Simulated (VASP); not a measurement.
# CuAu (R-3m) in VASP: single point with PBE

Aim: the single point of CuAu with PBE.

Program: VASP 6.6.1. These are calculated values, not measurements. Logs are shortened: lines on timing, memory, paths and dates and some standing lists are left out, and cuts for length are marked.

## (1) The cell of the first run

It takes space group R-3m (No. 166, trigonal). The conventional cell has a = 2.857 Å, b = 2.857 Å, c = 12.640 Å, α = 90.00°, β = 90.00°, γ = 120.00°. Within 3.5 Å of Cu (site symmetry -3m) lie 6 Au at 2.68 Å and 6 Cu at 2.86 Å. Au (site symmetry -3m) has 6 Cu at 2.68 Å and 6 Au at 2.86 Å within 3.5 Å.

## (2) Single point, PBE, non-collinear spin, zero start, spin-orbit coupling

The input, INCAR:

```
SYSTEM = CuAu
PREC     = Accurate       ! precision mode
ENCUT    = 520            ! plane-wave cutoff, eV
EDIFF    = 1E-6           ! SCF threshold, eV
ISMEAR   = -1             ! smearing method
SIGMA    = 0.05           ! smearing width, eV
LREAL    = .FALSE.        ! projectors in reciprocal space
LASPH    = .TRUE.         ! aspherical terms in the spheres
NELM     = 150            ! most SCF steps
ALGO     = Normal         ! electronic algorithm
ISIF     = 2              ! what is computed and relaxed
LWAVE    = .FALSE.        ! write WAVECAR
LCHARG   = .TRUE.         ! write CHGCAR
MAGMOM   = 0 0 0 0 0 0    ! initial moments
LORBIT   = 11             ! projections on sites
LSORBIT  = .TRUE.         ! spin-orbit coupling
GGA_COMPAT= .FALSE.      
LORBMOM  = .TRUE.       
LMAXMIX  = 4              ! l up to which the mixer works
GGA      = PE             ! functional
LVHAR    = .TRUE.       
NBANDS   = 34             ! bands
```

The input, KPOINTS:

```
Automatic mesh
0
G
  9 9 9
  0 0 0
```

The input, POSCAR:

```
CuAu
1.0
    1.4284795200      0.8247330400      4.2131762000
   -1.4284795200      0.8247330400      4.2131762000
    0.0000000000     -1.6494660700      4.2131762000
Cu Au
1 1
Direct
    0.5000000000      0.5000000000      0.5000000000
    0.0000000000      0.0000000000      0.0000000000
```

Potentials or basis: VASP PAW PBE potentials, release 64 (Cu, Au).

The run is started by

```
$ cat potpaw_PBE.64/Cu/POTCAR potpaw_PBE.64/Au/POTCAR > POTCAR
$ mpirun -np 1 vasp_ncl > vasp.out
```

OUTCAR:

```text
SYSTEM = CuAu
   PREC = Accurate
   ENCUT = 520
   EDIFF = 1E-6
   ISMEAR = -1
   LREAL = .FALSE.
   LASPH = .TRUE.
   NELM = 150
   ISIF = 2
   LORBIT = 11
   LSORBIT = .TRUE.
   GGA = PE

 ion  position               nearest neighbor table
   1  0.500  0.500  0.500-   2 2.68   2 2.68   2 2.68   2 2.68   2 2.68   2 2.68
   2  0.000  0.000  0.000-   1 2.68   1 2.68   1 2.68   1 2.68   1 2.68   1 2.68

  LATTYP: Found a trigonal (rhomboedric) cell.
 ALAT       =     4.5245543447
 COS(alpha) =     0.8006453292

  Lattice vectors:

 A1 = (   1.4284795200,   0.8247330400,   4.2131762000)
 A2 = (  -1.4284795200,   0.8247330400,   4.2131762000)
 A3 = (   0.0000000000,  -1.6494660700,   4.2131762000)

Analysis of symmetry for initial positions (statically):
=====================================================================
 Subroutine PRICEL returns:
 Original cell was already a primitive cell.

 Routine SETGRP: Setting up the symmetry group for a
 trigonal (rhombohedral) supercell.

 Subroutine GETGRP returns: Found 12 space group operations
 (whereof 12 operations were pure point group operations)
 out of a pool of 12 trial point group operations.

The static configuration has the point symmetry D_3d.

Analysis of symmetry for dynamics (positions and initial velocities):
=====================================================================
 Subroutine PRICEL returns:
 Original cell was already a primitive cell.

 Routine SETGRP: Setting up the symmetry group for a
 trigonal (rhombohedral) supercell.

 Subroutine GETGRP returns: Found 12 space group operations
 (whereof 12 operations were pure point group operations)
 out of a pool of 12 trial point group operations.

The dynamic configuration has the point symmetry D_3d.

Analysis of structural, dynamic, and magnetic symmetry:
=====================================================================
 Subroutine PRICEL returns:
 Original cell was already a primitive cell.

 Routine SETGRP: Setting up the symmetry group for a
 trigonal (rhombohedral) supercell.

 Subroutine GETGRP returns: Found 12 space group operations
 (whereof 12 operations were pure point group operations)
 out of a pool of 12 trial point group operations.

The overall configuration has the point symmetry D_3d.

 Subroutine INISYM returns: Found 12 space group operations
 (whereof 12 operations are pure point group operations),
 and found     1 'primitive' translations

----------------------------------------------------------------------------------------

                                     Primitive cell

  volume of cell :      29.7816

  direct lattice vectors                    reciprocal lattice vectors
     1.428479520  0.824733040  4.213176200     0.350022519  0.202085595  0.079116874
    -1.428479520  0.824733040  4.213176200    -0.350022519  0.202085595  0.079116874
     0.000000000 -1.649466070  4.213176200     0.000000000 -0.404171191  0.079116875

  length of vectors
     4.524554345  4.524554345  4.524554344     0.411841998  0.411841998  0.411841998

  position of ions in fractional coordinates (direct lattice)
     0.500000000  0.500000000  0.500000000
     0.000000000  0.000000000  0.000000000

  ion indices of the primitive-cell ions
   primitive index   ion index
                 1           1
                 2           2

----------------------------------------------------------------------------------------

 KPOINTS: Automatic mesh

Automatic generation of k-mesh.
 Grid dimensions read from file:
 generate k-points for:    9    9    9

 Generating k-lattice:

  Cartesian coordinates                     Fractional coordinates (reciprocal lattice)
[... 96 lines left out ...]

 number of electron      22.0000003 magnetization      -0.0000000     -0.0000000     -0.0000000

 number of electron      22.0000003 magnetization       0.0000000     -0.0000000     -0.0000000

 number of electron      22.0000003 magnetization       0.0000000      0.0000000      0.0000000

 Free energy of the ion-electron system (eV)
  ---------------------------------------------------
  ext. energy  EPLUGINS =         0.00000000
  ---------------------------------------------------
  free energy    TOTEN  =        -7.22466245 eV

  energy without entropy =       -7.21782675  energy(sigma->0) =       -7.22124460

 E-fermi :   8.5741     XC(G=0): -12.5221

 val. band max:        8.5246619280   @ k =   0.4444   0.2222   0.2222
 cond. band min:       8.5838368097   @ k =  -0.4444   0.3333   0.2222
 fundamental gap:      0.0591748817
 Fermi energy:         8.5741456380

 k-point     1 :       0.0000    0.0000    0.0000
  band No.  band energies     occupation
      1      -1.2259      1.00000
      2      -1.2259      1.00000
      3       1.6735      1.00000
      4       1.6735      1.00000
      5       2.7843      1.00000
      6       2.7843      1.00000
[... 877 lines left out ...]
     33      24.6089      0.00000
     34      24.6089      0.00000

 [... further k-points ...]

------------------------ aborting loop because EDIFF is reached ----------------------------------------

  FORCE on cell =-STRESS in cart. coord.  units (eV):
  Direction    XX          YY          ZZ          XY          YZ          ZX
  --------------------------------------------------------------------------------------
  -------------------------------------------------------------------------------------
  Total        0.2818141      0.2818141      1.1728652      0.0000000      0.0000000      0.0000000
  in kB       15.1609003     15.1609003     63.0972430      0.0000000      0.0000000      0.0000000
  external PRESSURE =      31.1396812 kB  Pullay stress =       0.0000000 kB

 VOLUME and BASIS-vectors are now :
 -----------------------------------------------------------------------------
  energy-cutoff  :      520.00
  volume of cell :       29.78
      direct lattice vectors                 reciprocal lattice vectors
     1.428479520  0.824733040  4.213176200     0.350022519  0.202085595  0.079116874
    -1.428479520  0.824733040  4.213176200    -0.350022519  0.202085595  0.079116874
     0.000000000 -1.649466070  4.213176200     0.000000000 -0.404171191  0.079116875

 POSITION                                       TOTAL-FORCE (eV/Angst)
 -----------------------------------------------------------------------------------
      0.00000      0.00000      6.31976         0.000000      0.000000     -0.000000
      0.00000      0.00000      0.00000         0.000000      0.000000      0.000000
 -----------------------------------------------------------------------------------
    total drift:                                0.000000      0.000000      0.000000

  FREE ENERGIE OF THE ION-ELECTRON SYSTEM (eV)
  ---------------------------------------------------
  free  energy   TOTEN  =        -7.2246624506 eV

  energy  without entropy=       -7.2178267481  energy(sigma->0) =       -7.22124460

 orbital moment (x)

 # of ion     p       d       tot
 ----------------------------------------
  1        -0.000   0.000   0.000
  2        -0.000  -0.000  -0.000
 ----------------------------------------
           -0.000  -0.000  -0.000

 orbital moment (y)

 # of ion     p       d       tot
 ----------------------------------------
  1         0.000   0.000   0.000
  2         0.000   0.000   0.000
 ----------------------------------------
            0.000   0.000   0.000

 orbital moment (z)

 # of ion     p       d       tot
 ----------------------------------------
  1         0.000   0.000   0.000
  2         0.000   0.000   0.000
 ----------------------------------------
            0.000   0.000   0.000

 Spin-Orbit-Coupling matrix elements

 Ion:    1  E_soc:     -0.0146328
 l=   1
     0.0000000    -0.0002270    -0.0002670
    -0.0002270     0.0000000    -0.0002270
    -0.0002670    -0.0002270     0.0000000
 l=   2
     0.0000000    -0.0004603     0.0000000    -0.0004603    -0.0015163
    -0.0004603     0.0000000    -0.0014081    -0.0004215    -0.0004603
     0.0000000    -0.0014081     0.0000000    -0.0014081     0.0000000
    -0.0004603    -0.0004215    -0.0014081     0.0000000    -0.0004603
    -0.0015163    -0.0004603     0.0000000    -0.0004603     0.0000000
 l=   3
     0.0000000     0.0000000     0.0000000     0.0000000     0.0000000     0.0000000     0.0000000
     0.0000000     0.0000000     0.0000000     0.0000000     0.0000000     0.0000000     0.0000000
     0.0000000     0.0000000     0.0000000     0.0000000     0.0000000     0.0000000     0.0000000
     0.0000000     0.0000000     0.0000000     0.0000000     0.0000000     0.0000000     0.0000000
     0.0000000     0.0000000     0.0000000     0.0000000     0.0000000     0.0000000     0.0000000
     0.0000000     0.0000000     0.0000000     0.0000000     0.0000000     0.0000000     0.0000000
     0.0000000     0.0000000     0.0000000     0.0000000     0.0000000     0.0000000     0.0000000

 Ion:    2  E_soc:     -0.6149920
 l=   1
     0.0000000    -0.0338971    -0.0311855
    -0.0338971     0.0000000    -0.0338971
    -0.0311855    -0.0338971     0.0000000
 l=   2
     0.0000000    -0.0136637     0.0000000    -0.0136637    -0.0578283
    -0.0136637     0.0000000    -0.0413141    -0.0134051    -0.0136637
     0.0000000    -0.0413141     0.0000000    -0.0413141     0.0000000
    -0.0136637    -0.0134051    -0.0413141     0.0000000    -0.0136637
    -0.0578283    -0.0136637     0.0000000    -0.0136637     0.0000000
 l=   3
     0.0000000     0.0000000     0.0000000     0.0000000     0.0000000     0.0000000     0.0000000
     0.0000000     0.0000000     0.0000000     0.0000000     0.0000000     0.0000000     0.0000000
     0.0000000     0.0000000     0.0000000     0.0000000     0.0000000     0.0000000     0.0000000
     0.0000000     0.0000000     0.0000000     0.0000000     0.0000000     0.0000000     0.0000000
     0.0000000     0.0000000     0.0000000     0.0000000     0.0000000     0.0000000     0.0000000
     0.0000000     0.0000000     0.0000000     0.0000000     0.0000000     0.0000000     0.0000000
     0.0000000     0.0000000     0.0000000     0.0000000     0.0000000     0.0000000     0.0000000

 total charge

# of ion       s       p       d       tot
------------------------------------------
    1        0.383   0.301   9.214   9.898
    2        0.595   0.437   8.695   9.726
--------------------------------------------------
tot          0.978   0.737  17.909  19.624

 magnetization (x)

# of ion       s       p       d       tot
------------------------------------------
    1        0.000   0.000  -0.000  -0.000
    2        0.000   0.000   0.000   0.000
--------------------------------------------------
tot          0.000   0.000  -0.000   0.000

 magnetization (y)

# of ion       s       p       d       tot
------------------------------------------
    1        0.000   0.000   0.000   0.000
    2       -0.000   0.000   0.000  -0.000
--------------------------------------------------
tot         -0.000   0.000   0.000  -0.000

 magnetization (z)

# of ion       s       p       d       tot
------------------------------------------
    1        0.000   0.000   0.000   0.000
    2        0.000   0.000   0.000   0.000
--------------------------------------------------
tot          0.000   0.000   0.000   0.000
```

Wall time 5.4 min (1 thread of Intel Xeon 6975P-C (Granite Rapids), shared host); peak memory 0.44 GiB.

What came out:

```
Free energy                                           : -7.2247 eV
Pressure                                              : 3.1 GPa
Net moment                                            : 0.00 μB per cell
Valence electrons inside the program's atomic spheres : Cu 9.90; Au 9.73
```

Moments on the atoms (μB; x, y, z):
```
Cu  0.00 0.00 0.00
Au  0.00 0.00 0.00
```
